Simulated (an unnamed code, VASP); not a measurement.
# Cross-check of Sn between VASP and the unnamed code, part 2 of 2

Wanted: the spread between two codes on one cell, functional and k mesh. Of the first pair: The structure shown is the start of the unnamed-code relaxation below; VASP solves that cell, so the two are compared at the walk's first step.

VASP 6.6.1 and the unnamed code.

So far. Step 3 (VASP: single point, LDA, start cell, pair 1): The run ends at a pressure of 3.32 GPa, with forces up to 0.13 eV/Å.

## (6) VASP: single point, LDA, cell relaxed in part, pair 2 (continued)

Level of this step: LDA; plane waves and PAW (Sn_d) (VASP).

Numbers of over 12 decimals in the logs are rounded to 6 here.

From OUTCAR (step 6):

```text
  Total        1.1681185      1.1681185      1.1681185     -0.5751020     -0.5751020     -0.5751020
  in kB       29.1871491     29.1871491     29.1871491    -14.3697643    -14.3697643    -14.3697643
  external PRESSURE =      29.1871491 kB  Pullay stress =       0.0000000 kB

 POSITION                                       TOTAL-FORCE (eV/Angst)
 -----------------------------------------------------------------------------------
      3.34631      3.34631      3.34631         0.000482      0.000482      0.000482
      4.95527      4.95527      4.95527        -0.000482     -0.000482     -0.000482
 -----------------------------------------------------------------------------------
    total drift:                               -0.000000      0.000000      0.000000

  FREE ENERGIE OF THE ION-ELECTRON SYSTEM (eV)
  ---------------------------------------------------
  free  energy   TOTEN  =        -8.8723651410 eV

  energy  without entropy=       -8.8730792146  energy(sigma->0) =       -8.87260317

[... 1 part as in an earlier step ...]

[... 2 further parts left out ...]
[key lines of the parts left out:]
E-fermi :   6.1422
```

The run ends at a pressure of 2.92 GPa, with forces up to 8.3e-4 eV/Å.

## (7) Side by side

What differs besides the data sets and the points named for the pairs above, as far as they apply: the cutoff is 420 eV in the unnamed code and 500 eV in VASP; the unnamed code's pressure holds a Pulay correction, VASP's none. Total energies have different zeros and are not compared.

Compared:

| quantity | unnamed code | VASP | difference |
| --- | --- | --- | --- |
| pressure (GPa) | 2.86 | 2.92 | -0.06 |

## (8) the unnamed code: relaxation, LDA

The two programs are compared at the cell with which this relaxation starts, whose forces are those of its first step. The cell compared in this pair holds 64.64 Å³, against 64.12 Å³ for the pair before.

The structure compared here is the start of the unnamed-code relaxation; VASP solves that cell, so the two are compared at the walk's first step.

File input.yaml:

```yaml
crystal:
  lattice:
    - [0.0929497135, 3.232577604, 3.232577604]
    - [3.232577604, 0.0929497135, 3.232577604]
    - [3.232577604, 3.232577604, 0.0929497135]
  atoms:
    - { symbol: Sn, position: [0.501971701, 0.501971701, 0.501971701] }
    - { symbol: Sn, position: [0.748028299, 0.748028299, 0.748028299] }
  conventional_axes: [[-1, 1, 0], [0, -1, 1], [1, 1, 1]]
kpoints:
  mp_grid: { grid: [12, 12, 12] }
hamiltonian:
  xc: lda
  pseudopotentials: { kind: paw, paw: { folder: soft_1 }, xc_functional: pbe }
scf:
  occupations: { method: methfessel_paxton, width: 0.2 }
output:
  forces: true
  stress: true
  eigenvalues: true
relax:
  adjacent_minimum: "off"
  f_tol: 0.001
  max_steps: 60
  cell: { stress_tol: 0.01, fix: [a, b, gamma] }
```

Command:

```
$ dft run input.yaml --threads 4 --pin off --max-ram 10240MiB --backend cpu --events-out ev --progress --plain --runs-dir out
```

The program printed:

```text
[...]
Crystal: 2 atoms, lattice volume = 64.645 Å³
Basis set: ecut = 420 eV, 1267 PW (Γ)
Bands: 18, of which v1, the nominal top of the filled ones, is band 14 counted from 1 (13 counted from 0)
Symmetry: 12 space group operations
[...]
k-points: 189 of 1728
[...]
k-point 188: bands = [... 10 lower, -1.2556, 1.5468, 7.2341, 7.2341, 8.6370, 11.6319, 11.6319, 13.9201]
--- Relaxed structure (5 steps of the walk, 4 accepted, 1 SCFs on fresh bases) ---
[...]
cell:  # Å, volume = 65.0531 Å³
    - [0.106751, 3.246379, 3.246379]
    - [3.246379, 0.106751, 3.246379]
    - [3.246379, 3.246379, 0.106751]
  atoms:
    - { symbol: Sn, position: [0.502915, 0.502915, 0.502915] }
    - { symbol: Sn, position: [0.747085, 0.747085, 0.747085] }
[key lines of the parts left out:]
SCF converged after 7 iterations
Free energy (F): -11759.112146 eV
Fermi energy:    8.217738 eV
P = ⅓ Tr σ = 2.0582 GPa (20.582 kbar)
```

Run time: 40 s. Hardware: 4 threads of Intel Xeon at 2.50GHz (Skylake/Cascade Lake), shared host; peak memory 0.52 GiB.

## (9) VASP: single point, LDA, start cell, pair 3

The same cell, functional (in two slightly different forms), mesh and smearing now go to VASP, with its own data sets.

File INCAR:

```
SYSTEM = Sn
PREC = Accurate
ENCUT = 400
EDIFF = 1E-06
NELM = 120
ISMEAR = 1
SIGMA = 0.2
LREAL = .FALSE.
ALGO = Normal
GGA = CA
NBANDS = 20
LORBIT = 11
LWAVE = .FALSE.
LCHARG = .FALSE.
ISIF = 2
LASPH = .TRUE.
GGA_COMPAT = .FALSE.
KPAR = 2
```

File POSCAR:

```
Sn
1.0
    0.0929500000      3.2325780000      3.2325780000
    3.2325780000      0.0929500000      3.2325780000
    3.2325780000      3.2325780000      0.0929500000
Sn
2
Direct
    0.5019716058      0.5019716058      0.5019716058
    0.7480281654      0.7480281654      0.7480281654
```

File KPOINTS:

```
Automatic mesh
0
Gamma
12 12 12
0 0 0
```

The projector-augmented-wave data sets are Sn_d (LDA family, release 64).

Command:

```
$ mpirun -np 2 vasp_std
```

The program printed:

```text
[... set-up lines as in an earlier step ...]
 entering main loop
       N       E                     dE             d eps       ncg     rms          rms(c)
DAV:   1     0.209044460155E+03    0.20904E+03   -0.13273E+04  7644   0.180E+03
DAV:   2     0.129514085840E+02   -0.19609E+03   -0.19242E+03  7604   0.406E+02
DAV:   3    -0.836750418720E+01   -0.21319E+02   -0.21211E+02  8628   0.136E+02
DAV:   4    -0.902630516755E+01   -0.65880E+00   -0.65851E+00  8508   0.275E+01
[...]
DAV:   9    -0.890183258554E+01   -0.73476E-04   -0.24648E-04  9848   0.114E-01    0.209E-02
DAV:  10    -0.890183491250E+01   -0.23270E-05   -0.18532E-05  9064   0.431E-02    0.410E-03
DAV:  11    -0.890183502043E+01   -0.10793E-06   -0.17377E-06  6848   0.892E-03
   1 F= -.89018350E+01 E0= -.89018301E+01  d E =-.148051E-04
```

OUTCAR, selected parts (step 9):

```text
  Total        0.9928003      0.9928003      0.9928003     -0.4409752     -0.4409752     -0.4409752
  in kB       24.6058091     24.6058091     24.6058091    -10.9292395    -10.9292395    -10.9292395
  external PRESSURE =      24.6058091 kB  Pullay stress =       0.0000000 kB

 POSITION                                       TOTAL-FORCE (eV/Angst)
 -----------------------------------------------------------------------------------
      3.29198      3.29198      3.29198         0.070260      0.070260      0.070260
      4.90565      4.90565      4.90565        -0.070260     -0.070260     -0.070260
 -----------------------------------------------------------------------------------
    total drift:                               -0.000000     -0.000000     -0.000000

  FREE ENERGIE OF THE ION-ELECTRON SYSTEM (eV)
  ---------------------------------------------------
  free  energy   TOTEN  =        -8.9018350204 eV

  energy  without entropy=       -8.9018202153  energy(sigma->0) =       -8.90183009

[... 1 part as in an earlier step ...]

[... 2 further parts left out ...]
[key lines of the parts left out:]
E-fermi :   5.9933
```

The run ends at a pressure of 2.46 GPa, with forces up to 0.12 eV/Å.

## (10) Comparison

Forces (eV/Å; atoms numbered as in POSCAR):

| atom | unnamed code x, y, z | VASP x, y, z |
| --- | --- | --- |
| Sn1 | 0.070, 0.070, 0.070 | 0.070, 0.070, 0.070 |
| Sn2 | -0.070, -0.070, -0.070 | -0.070, -0.070, -0.070 |

The forces differ by 0.1 meV/Å r.m.s., which is 0.2 % of the r.m.s. force of 0.070 eV/Å (both taken over all components).

## (11) Results

- r.m.s. force difference (single point, LDA, start cell, pair 1): 0.67 meV/Å
- difference in pressure (single point, LDA, cell relaxed in part, pair 2): -0.059 GPa
- r.m.s. force difference (single point, LDA, start cell, pair 3): 0.14 meV/Å

**Reading.** The difference in pressure is -0.059 GPa (single point, LDA, cell relaxed in part, pair 2), within the 1 GPa picked in this series as the mark of a large difference. 3 further pairs of this series are not shown here. Such differences can come from data sets, numerical settings and the points named under the comparisons, not from the functional's error against experiment.

[Lines on the potential files, build, host, timing and source positions are cut from VASP's logs without a mark.]

[Logs are printed without paths, hosts, clocks, repeated set-up lines and the standing remarks that a program may print on its own settings, such as how far it seeks lower states.]

[Hosts, paths, dates, database ids (printed as entryN), source tags and the programs' standing remarks are cut or masked in the printed files.]

[VASP runs that did not converge can be left out without a line of their own.]
